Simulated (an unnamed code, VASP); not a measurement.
# Cross-check of Zr9Ti26O70 (glassy 74TiO2-26ZrO2 (mol %)) between VASP and the unnamed code

Aim: how closely do two programs agree when they are given the same cell, functional and k mesh? The cell is taken from a series of runs on this material, whose earlier steps may have relaxed, scaled, displaced or heated it; both programs get it as it stands.

Program: the unnamed code. Level of theory: plane waves, with VASP 6.6.1 beside it; r2SCAN. Results are calculated unless marked as measured.

## Step 1: Set-up

The cell holds 105 atoms: 26 Ti, 9 Zr and 70 O. Its edges and angles: a = 11.076 Å, b = 11.076 Å, c = 11.076 Å, α = 90.0°, β = 90.0°, γ = 90.0°. As first built, before any earlier steps moved the atoms or strained the cell (in the runner's words): 105 atoms (26 Ti, 9 Zr, 70 O) placed at random at 3.98 g/cm^3, melted at 4000 K for 10 ps at fixed volume with the Morse and Coulomb pair potential with partial charges (Pedone, Malavasi, Menziani, Cormack and Segre, J. Phys. Chem. B 110, 11780 (2006)). Quenched from 4000 K to 300 K at 50 K/ps and fixed volume, held 10 ps at zero pressure, then minimised at fixed cell.

## Step 2: unnamed code: single point, r2SCAN

The unnamed code runs on its default PAW (the set named soft_2) files.

A single point takes one fixed geometry, so differences don't come from the geometry; what else differs is listed under the comparison.

Contents of input.yaml:

```yaml
crystal:
  lattice:
    - [11.07581, 0.0, 0.0]
    - [0.0, 11.07581, 0.0]
    - [0.0, 0.0, 11.07581]
  atoms:
    - { symbol: Ti, position: [0.18797, 0.17972, 0.66839] }
    - { symbol: Ti, position: [0.61326, 0.60198, 0.72004] }
    - { symbol: Ti, position: [0.70843, 0.86679, 0.7802] }
    - { symbol: Ti, position: [0.36934, 0.1616, 0.42133] }
    - { symbol: Ti, position: [0.43291, 0.00289, 0.68054] }
    - { symbol: Ti, position: [0.34073, 0.93746, 0.19318] }
    - { symbol: Ti, position: [0.57006, 0.55981, 0.38694] }
    - { symbol: Ti, position: [0.5572, 0.94059, 0.4042] }
    - { symbol: Ti, position: [0.22748, 0.39457, 0.2179] }
    - { symbol: Ti, position: [0.6307, 0.25464, 0.25748] }
    - { symbol: Ti, position: [0.49612, 0.53218, 0.08833] }
    - { symbol: Ti, position: [0.75796, 0.25595, 0.61214] }
    - { symbol: Ti, position: [0.87315, 0.34141, 0.38542] }
    - { symbol: Ti, position: [0.79704, 0.72319, 0.23096] }
    - { symbol: Ti, position: [0.44648, 0.30479, 0.6906] }
    - { symbol: Ti, position: [0.18914, 0.37684, 0.92251] }
    - { symbol: Ti, position: [0.04926, 0.72831, 0.60496] }
    - { symbol: Ti, position: [0.84696, 0.55661, 0.96438] }
    - { symbol: Ti, position: [0.2102, 0.91927, 0.81233] }
    - { symbol: Ti, position: [0.71053, 0.01639, 0.11383] }
    - { symbol: Ti, position: [0.85436, 0.96653, 0.49851] }
    - { symbol: Ti, position: [0.27923, 0.4881, 0.5121] }
    - { symbol: Ti, position: [0.02386, 0.99587, 0.06912] }
    - { symbol: Ti, position: [0.36677, 0.62692, 0.8033] }
    - { symbol: Ti, position: [0.01207, 0.41825, 0.67513] }
    - { symbol: Ti, position: [0.12377, 0.79104, 0.28069] }
    - { symbol: Zr, position: [0.42448, 0.15899, 0.99672] }
    - { symbol: Zr, position: [0.32102, 0.76757, 0.4933] }
    - { symbol: Zr, position: [0.15417, 0.68239, 0.97875] }
    - { symbol: Zr, position: [0.54104, 0.80346, 0.05843] }
[... 69 atom lines left out ...]
    - { symbol: O, position: [0.48157, 0.71419, 0.74423] }
    - { symbol: O, position: [0.01171, 0.28528, 0.35714] }
    - { symbol: O, position: [0.29905, 0.90271, 0.65095] }
    - { symbol: O, position: [0.03304, 0.23712, 0.68852] }
    - { symbol: O, position: [0.55432, 0.24549, 0.09501] }
    - { symbol: O, position: [0.36546, 0.8512, 0.05199] }
kpoints:
  mp_grid: { grid: [1, 1, 1] }
hamiltonian:
  xc: r2scan
scf:
  occupations: { method: fixed }
output:
  forces: true
  stress: true
  populations: intrinsic
  dos:
    method: { smearing: { sigma: 0.08 } }
    de: 0.1
    projected: { site_lists: { O: [O], Ti: [Ti], Zr: [Zr] } }
  eigenvalues: true
  write_density: true
  write_potential: true
  volumetric_format: npy
```

Launch:

```sh
> dft run input.yaml --threads 4 --pin off --max-ram 8192MiB --backend cpu --events-out ev --progress --plain --runs-dir out
```

Numbers of over 12 decimals in the logs are rounded to 6 here.

The log of the run:

```text
Engine: dft, aarch64-unknown-linux-gnu
Pseudopotentials: kind: paw
Pseudopotential: Ti, paw, valence charge 12, recommended cutoff 500 eV (meta_gga), Ti.paw
Pseudopotential: Zr, paw, valence charge 12, recommended cutoff 500 eV (meta_gga), Zr.paw
Pseudopotential: O, paw, valence charge 6, recommended cutoff 500 eV (meta_gga), O.paw
Functional definition: r2SCAN
  parameter k0 = 0.174
  parameter k1 = 0.065
  parameter a1 = 4.9479
  exchange = r2scan_x(k0 = k0, k1 = k1, a1 = a1)
  correlation = r2scan_c
Crystal: 105 atoms, lattice volume = 1358.709 Å³
Basis set: ecut = 500 eV, 34457 PW (Γ), exchange–correlation on 324×324×324 points (64 copies of the dense FFT grid, shifted against one another)
Bands: 525, of which v1, the nominal top of the filled ones, is band 420 counted from 1 (419 counted from 0)
Symmetry: 1 space group operations
Space group: P1 (ITA 1), of the structure as read, at distance tolerance 1.1e-4 Å
k-points: 1
Non-local potential: Ti, projectors of the file, l = 0: 3, l = 1: 2, l = 2: 3, l = 3: 1
Non-local potential: Zr, projectors of the file, l = 0: 3, l = 1: 2, l = 2: 2, l = 3: 2
Non-local potential: O, projectors of the file, l = 0: 2, l = 1: 2, l = 2: 1
PAW form: soft (Blöchl's): semilocal exchange-correlation on the pseudo side does not see the compensation charge
PAW frozen core: Ti, regenerated for the run's functional (the file was generated under x = pbe(κ = 0.804, μ = 0.219515), c = pbe(β = 0.066725))
PAW frozen core: Zr, regenerated for the run's functional (the file was generated under x = pbe(κ = 0.804, μ = 0.219515), c = pbe(β = 0.066725))
PAW frozen core: O, regenerated for the run's functional (the file was generated under x = pbe(κ = 0.804, μ = 0.219515), c = pbe(β = 0.066725))
PAW one-centre angular grid: Ti, 590 points (default); XC on 160 Gauss nodes
PAW one-centre angular grid: Zr, 590 points (default); XC on 160 Gauss nodes
PAW one-centre angular grid: O, 302 points (default); XC on 160 Gauss nodes
Initial density: superposition of atomic densities (neutral atoms: chi_scale 0, normalization atom), corrected by the library's trained network
Initial wavefunctions: pseudopotential atomic-orbital guess
Functional: x = r2scan, c = r2scan; τ floored in thin density (d = 2e-4 eV/Å³)
SCF iter   1: F=—  HF=-142820.294662 eV  |F-HF|=—  |Δ(HF+E_count)|=         —  Δρ=2.33e-2  dr2=9.13e0  dr2_τ=6.86e0  ethr=1.77e-3  ⟨swp⟩=3.0  Hψ=1701  notcnv=0  defer=97
preconditioner: auto → Resta (q_TF=auto, 2.518 Å⁻¹)  ε∞=5.7  [insulator: Δε(μ)=3.089 eV  Ē_g=10.986 eV  n_scr=364 (ndim 8)  ℏωp=23.8 eV  f_vac=0.097  ε∞_Penn≈5.7]
SCF iter   2: F=—  HF=-142820.865034 eV  |F-HF|=—  |Δ(HF+E_count)|=   5.70e-1  Δρ=1.26e-2  dr2=1.42e0  dr2_τ=5.25e-1  ethr=1.09e-3  ⟨swp⟩=2.0  Hψ=819  notcnv=0  defer=101
SCF iter   3: F=—  HF=-142820.692693 eV  |F-HF|=—  |Δ(HF+E_count)|=   1.72e-1  Δρ=4.06e-3  dr2=1.64e-1  dr2_τ=1.34e-2  ethr=1.69e-4  ⟨swp⟩=2.0  Hψ=638  notcnv=0  defer=101
SCF iter   4: F=—  HF=-142820.685059 eV  |F-HF|=—  |Δ(HF+E_count)|=   7.63e-3  Δρ=1.90e-3  dr2=4.60e-2  dr2_τ=6.60e-3  ethr=1.96e-5  ⟨swp⟩=3.0  Hψ=812  notcnv=0  defer=103
SCF iter   5: F=—  HF=-142820.680626 eV  |F-HF|=—  |Δ(HF+E_count)|=   4.43e-3  Δρ=5.61e-4  dr2=4.19e-3  dr2_τ=5.60e-4  ethr=5.47e-6  ⟨swp⟩=3.0  Hψ=813  notcnv=0  defer=103
SCF iter   6: F=—  HF=-142820.680848 eV  |F-HF|=—  |Δ(HF+E_count)|=   2.22e-4  Δρ=2.46e-4  dr2=1.06e-3  dr2_τ=1.05e-4  ethr=4.99e-7  ⟨swp⟩=2.0  Hψ=636  notcnv=0  defer=103
SCF iter   7: F=—  HF=-142820.680964 eV  |F-HF|=—  |Δ(HF+E_count)|=   1.16e-4  Δρ=1.25e-4  dr2=2.85e-4  dr2_τ=2.60e-5  ethr=1.26e-7  ⟨swp⟩=2.0  Hψ=761  notcnv=0  defer=101
SCF iter   8: F=—  HF=-142820.680980 eV  |F-HF|=—  |Δ(HF+E_count)|=   1.57e-5  Δρ=4.86e-5  dr2=3.98e-5  dr2_τ=3.45e-6  ethr=3.40e-8  ⟨swp⟩=2.0  Hψ=761  notcnv=0  defer=101
SCF iter   9: F=—  HF=-142820.686030 eV  |F-HF|=—  |Δ(HF+E_count)|=   5.05e-3  Δρ=3.06e-5  dr2=1.54e-5  dr2_τ=1.52e-6  ethr=4.74e-9  ⟨swp⟩=2.0  Hψ=862  notcnv=0  defer=101
SCF iter  10: F=—  HF=-142820.686030 eV  |F-HF|=—  |Δ(HF+E_count)|=   8.97e-7  Δρ=8.93e-6  dr2=1.33e-6  dr2_τ=1.34e-7  ethr=1.84e-9  ⟨swp⟩=2.0  Hψ=652  notcnv=0  defer=101
SCF iter  11: F=—  HF=-142820.686031 eV  |F-HF|=—  |Δ(HF+E_count)|=   5.32e-7  Δρ=6.46e-6  dr2=6.52e-7  dr2_τ=6.69e-8  ethr=1.58e-10  ⟨swp⟩=2.0  Hψ=761  notcnv=0  defer=101
SCF iter  12: F=—  HF=-142820.686031 eV  |F-HF|=—  |Δ(HF+E_count)|=   5.51e-8  Δρ=3.28e-6  dr2=1.75e-7  dr2_τ=1.52e-8  ethr=7.76e-11  ⟨swp⟩=2.0  Hψ=761  notcnv=0  defer=101
SCF iter  13: F=-142820.686031 eV  HF=-142820.686031 eV  |F-HF|=1.66e-8  |Δ(HF+E_count)|=   5.77e-8  Δρ=1.65e-6  dr2=4.08e-8  dr2_τ=4.12e-9  ethr=1.19e-11  ⟨swp⟩=17.0  Hψ=3749  notcnv=0
SCF 1 converged in 13 iterations: F = -142820.686031 eV  dr2 = 4.08e-8
[...]
atom  88  O     -0.69240280    -0.16483102    -1.61915389
  atom  89  O     -0.50445998    -0.71304093     1.16431705
  atom  90  O      1.26949171     0.59122828    -0.78338428
  atom  91  O      1.55075029     0.37518590    -0.74847689
  atom  92  O      0.02358856    -0.05061177     0.11377550
  atom  93  O     -0.87059252     0.77830459     0.66280055
  atom  94  O      1.54731771     0.10558090     0.80258280
  atom  95  O     -1.32124004    -0.59033093     1.04157565
  atom  96  O     -0.39699143    -0.41808174     0.41912078
  atom  97  O      1.35287057    -1.51542491     0.42280392
  atom  98  O      0.81110310    -2.37650049    -0.57846173
  atom  99  O     -0.28029015     2.47001506    -1.00593926
  atom 100  O      0.81880204     0.32943690    -0.60822781
  atom 101  O      1.69895861    -1.10207283    -0.23114821
  atom 102  O      1.30689982     0.01242335    -1.26014480
  atom 103  O     -0.29334485     0.50521302    -0.49893126
  atom 104  O      0.19705542    -0.53411565     0.20284079
  atom 105  O      0.13246945    -0.02285455     1.84145785
  max |Σ_I F_I| component: 4.62e-4 eV/Å
--- Stress (GPa, compression-positive) ---
       -1.118299      -0.353661      -1.543793
       -0.353661       0.061379      -1.269557
       -1.543794      -1.269558      -2.906553
  P = ⅓ Tr σ = -1.3212 GPa (-13.212 kbar)
--- Band table (eV) ---
  k-point 0: bands = [... 416 lower, 6.2619, 6.3231, 6.5492, 6.5880, 9.0558, 9.1664, 9.2248, 9.3651, ... 101 higher]
--- intrinsic populations: 105 sites ---
  site symbol       q [e]
     0     Ti     10.6131
     1     Ti     10.5913
     2     Ti     10.6378
     3     Ti     10.5476
     4     Ti     10.6032
     5     Ti     10.6261
     6     Ti     10.6100
     7     Ti     10.6331
     8     Ti     10.6008
     9     Ti     10.5520
    10     Ti     10.6190
    11     Ti     10.6261
    12     Ti     10.6318
    13     Ti     10.5822
    14     Ti     10.5813
    15     Ti     10.5892
    16     Ti     10.6397
    17     Ti     10.5593
    18     Ti     10.5571
    19     Ti     10.5698
    20     Ti     10.6226
    21     Ti     10.6306
    22     Ti     10.6121
    23     Ti     10.6042
[...]
97      O      6.7208
    98      O      6.6966
    99      O      6.5902
   100      O      6.6617
   101      O      6.7632
   102      O      6.7103
   103      O      6.7341
   104      O      6.6891
  spilling = 0.000000 (of n_electrons = 840.000000)
```

Run time: 88 s. Hardware: 4 threads of Arm Neoverse V2, shared host; peak memory 4 GiB.

## Step 3: VASP: single point, r2SCAN

The same cell, functional and mesh now go to VASP, with its own data sets.

Lines of VASP's logs that name or quote its potential files are left out.

Contents of INCAR:

```
SYSTEM = Zr9Ti26O70
PREC = Accurate
ENCUT = 660
EDIFF = 1E-06
NELM = 120
ISMEAR = 0
SIGMA = 0.01
LREAL = Auto
ALGO = Normal
METAGGA = R2SCAN
LASPH = .TRUE.
NBANDS = 496
LORBIT = 11
LWAVE = .FALSE.
LCHARG = .FALSE.
ISIF = 2
GGA_COMPAT = .FALSE.
EFERMI = MIDGAP
LMIXTAU = .TRUE.
NCORE = 2
```

Contents of POSCAR:

```
Zr9Ti26O70
1.0
   11.0758100000      0.0000000000      0.0000000000
    0.0000000000     11.0758100000      0.0000000000
    0.0000000000      0.0000000000     11.0758100000
Ti Zr O
26 9 70
Direct
    0.1879700000      0.1797200000      0.6683900000
    0.6132600000      0.6019800000      0.7200400000
    0.7084300000      0.8667900000      0.7802000000
    0.3693400000      0.1616000000      0.4213300000
    0.4329100000      0.0028900000      0.6805400000
    0.3407300000      0.9374600000      0.1931800000
    0.5700600000      0.5598100000      0.3869400000
    0.5572000000      0.9405900000      0.4042000000
    0.2274800000      0.3945700000      0.2179000000
    0.6307000000      0.2546400000      0.2574800000
    0.4961200000      0.5321800000      0.0883300000
    0.7579600000      0.2559500000      0.6121400000
    0.8731500000      0.3414100000      0.3854200000
    0.7970400000      0.7231900000      0.2309600000
    0.4464800000      0.3047900000      0.6906000000
    0.1891400000      0.3768400000      0.9225100000
    0.0492600000      0.7283100000      0.6049600000
    0.8469600000      0.5566100000      0.9643800000
    0.2102000000      0.9192700000      0.8123300000
    0.7105300000      0.0163900000      0.1138300000
    0.8543600000      0.9665300000      0.4985100000
    0.2792300000      0.4881000000      0.5121000000
    0.0238600000      0.9958700000      0.0691200000
    0.3667700000      0.6269200000      0.8033000000
    0.0120700000      0.4182500000      0.6751300000
    0.1237700000      0.7910400000      0.2806900000
    0.4244800000      0.1589900000      0.9967200000
    0.3210200000      0.7675700000      0.4933000000
    0.1541700000      0.6823900000      0.9787500000
    0.5410400000      0.8034600000      0.0584300000
[... 69 atom lines left out ...]
    0.4815700000      0.7141900000      0.7442300000
    0.0117100000      0.2852800000      0.3571400000
    0.2990500000      0.9027100000      0.6509500000
    0.0330400000      0.2371200000      0.6885200000
    0.5543200000      0.2454900000      0.0950100000
    0.3654600000      0.8512000000      0.0519900000
```

Contents of KPOINTS:

```
Automatic mesh
0
Gamma
1 1 1
0 0 0
```

PAW data sets: Ti_sv, Zr_sv and O (PBE family, release 64).

Launch:

```sh
> mpirun -np 8 vasp_gam
```

The log of the run:

```text
[banner, memory and clock lines left out]
running    8 mpi-ranks, on    1 nodes
[...]
|                                                                             |
|               ----> ADVICE to this user running VASP <----                  |
|                                                                             |
|     You enforced a specific xc type in the INCAR file but a different       |
|     [... a line on the potential file left out ...]
|     I HOPE YOU KNOW WHAT YOU ARE DOING!                                     |
|                                                                             |

 LDA part: xc-table for (None), standard interpolation
 POSCAR, INCAR and KPOINTS ok, starting setup
[...]
entering main loop
       N       E                     dE             d eps       ncg     rms          rms(c)
DAV:   1     0.177529460036E+05    0.17753E+05   -0.54302E+05   992   0.246E+03
DAV:   2     0.265009881392E+04   -0.15103E+05   -0.14546E+05   992   0.729E+02
DAV:   3    -0.129095121805E+04   -0.39411E+04   -0.37240E+04  1208   0.316E+02
DAV:   4    -0.180205693023E+04   -0.51111E+03   -0.50876E+03  1416   0.119E+02
[...]
DAV:  20    -0.129401235518E+04   -0.24900E-03   -0.16326E-04  1088   0.268E-02    0.896E-03
DAV:  21    -0.129401236382E+04   -0.86347E-05   -0.18542E-05  1120   0.901E-03    0.687E-03
DAV:  22    -0.129401236338E+04    0.43954E-06   -0.92897E-06  1104   0.633E-03
   1 F= -.12940124E+04 E0= -.12940124E+04  d E =0.000000E+00
```

Hardware: 8 MPI ranks of Intel Xeon Platinum 8259CL at 2.50GHz (Skylake/Cascade Lake), shared host.

OUTCAR, selected parts (step 3):

```text
  Total       -3.0917468      5.5909977    -19.8043024     -2.6457590    -10.6406773    -13.5100506
  in kB       -3.6457594      6.5928532    -23.3530517     -3.1198547    -12.5473890    -15.9309277
  external PRESSURE =      -6.8019860 kB  Pullay stress =       0.0000000 kB

 POSITION                                       TOTAL-FORCE (eV/Angst)
 -----------------------------------------------------------------------------------
      2.08192      1.99054      7.40296        -0.798771      1.541589      1.422685
      6.79235      6.66742      7.97503        -1.247452     -1.326191      0.082259
      7.84644      9.60040      8.64135         0.341597     -1.596340      1.228187
      4.09074      1.78985      4.66657        -1.795361      1.543339      0.436233
      4.79483      0.03201      7.53753        -0.688383     -1.500681      1.304150
      3.77386     10.38313      2.13962        -0.871096     -0.846105      0.190346
[...]
8.87870      6.73166      1.25766         0.347099      0.053706     -0.263637
      7.40086      8.72508     10.14289        -0.232518      0.114971      0.206102
      6.29084      4.99131      3.13866         0.582514     -2.841181     -1.564716
      3.22782      8.85655      3.47127         1.367115      0.678774     -0.202048
      9.56618      5.63714      4.71176         0.745210     -1.750907     -1.872964
      5.52783      8.89576      5.20264        -0.007679      1.336989      0.204892
      0.33538      1.58019      1.93649         0.212997     -1.583135      0.150481
[...]
-----------------------------------------------------------------------------------
    total drift:                               -0.004563      0.039807     -0.013568

  FREE ENERGIE OF THE ION-ELECTRON SYSTEM (eV)
  ---------------------------------------------------
  free  energy   TOTEN  =     -1294.0123633762 eV

  energy  without entropy=    -1294.0123633762  energy(sigma->0) =    -1294.01236338

[... 3 further parts left out ...]
[key lines of the parts left out:]
E-fermi :   4.1903
```

This run has no spin polarisation, so a moment on Ti, if there is one, isn't seen.

## Step 4: Comparison

Known differences besides the potentials themselves: VASP keeps PBE cores, the unnamed code makes them for the functional; fixed occupations in the unnamed code, narrow Gaussian smearing in VASP; the cutoff is 500 eV in the unnamed code and 660 eV in VASP (PREC = Accurate, projectors in real space); in our runs with r2SCAN, forces from VASP's data set Ti_sv part from the unnamed code's all-electron ones, so neither program is the reference here. Total energies have different zeros and are not compared.

Both answers:

| quantity | unnamed code | VASP | difference |
| --- | --- | --- | --- |
| pressure (GPa) | -1.32 | -0.68 | -0.64 |
| gap on the k mesh (eV) | 2.468 | 2.479 | -0.011 |

Forces on 8 of the 105 atoms, those with the largest forces and the largest differences (eV/Å; atoms numbered as in POSCAR):

| atom | unnamed code x, y, z | VASP x, y, z |
| --- | --- | --- |
| Ti7 | 1.856, 2.178, 1.345 | 2.041, 2.407, 1.509 |
| Ti13 | -3.705, 3.255, 0.401 | -3.902, 3.357, 0.443 |
| Ti15 | 1.231, 2.841, -0.069 | 1.143, 2.923, 0.023 |
| Ti18 | -3.230, -0.219, 0.046 | -3.344, -0.219, -0.070 |
| Zr29 | -1.528, 2.648, 2.106 | -1.576, 2.720, 2.159 |
| O51 | 0.576, -2.545, -1.299 | 0.583, -2.841, -1.565 |
| O80 | -2.904, 0.968, 1.486 | -3.123, 1.016, 1.561 |
| O101 | 1.699, -1.102, -0.231 | 1.983, -1.225, -0.296 |

The forces differ by 83 meV/Å r.m.s., which is 8.1 % of the r.m.s. force of 1.021 eV/Å (both taken over all components). A gap on the mesh is an upper bound, since the band edges may lie between its points.

## Step 5: What came out

```json
{
 "r.m.s. force difference (single point, r2SCAN)": "8.1 % of the r.m.s. force",
 "difference in pressure (single point, r2SCAN)": "-0.64 GPa"
}
```

In words: The r.m.s. force difference is 8.1 % of the r.m.s. force (single point, r2SCAN), beyond the 3 % picked in this series as the mark of a large difference. What causes the difference of the single point, r2SCAN pair stays open here. Such differences can come from data sets, numerical settings and the points named under the comparisons, not from the functional's error against experiment.

[Lines on the potential files, build, host, timing and source positions are cut from VASP's logs without a mark.]

[Logs are printed without paths, hosts, clocks, repeated set-up lines and the standing remarks that a program may print on its own settings, such as how far it seeks lower states.]

[Hosts, paths, dates, database ids (printed as entryN), source tags and the programs' standing remarks are cut or masked in the printed files.]

[VASP runs that did not converge can be left out without a line of their own.]
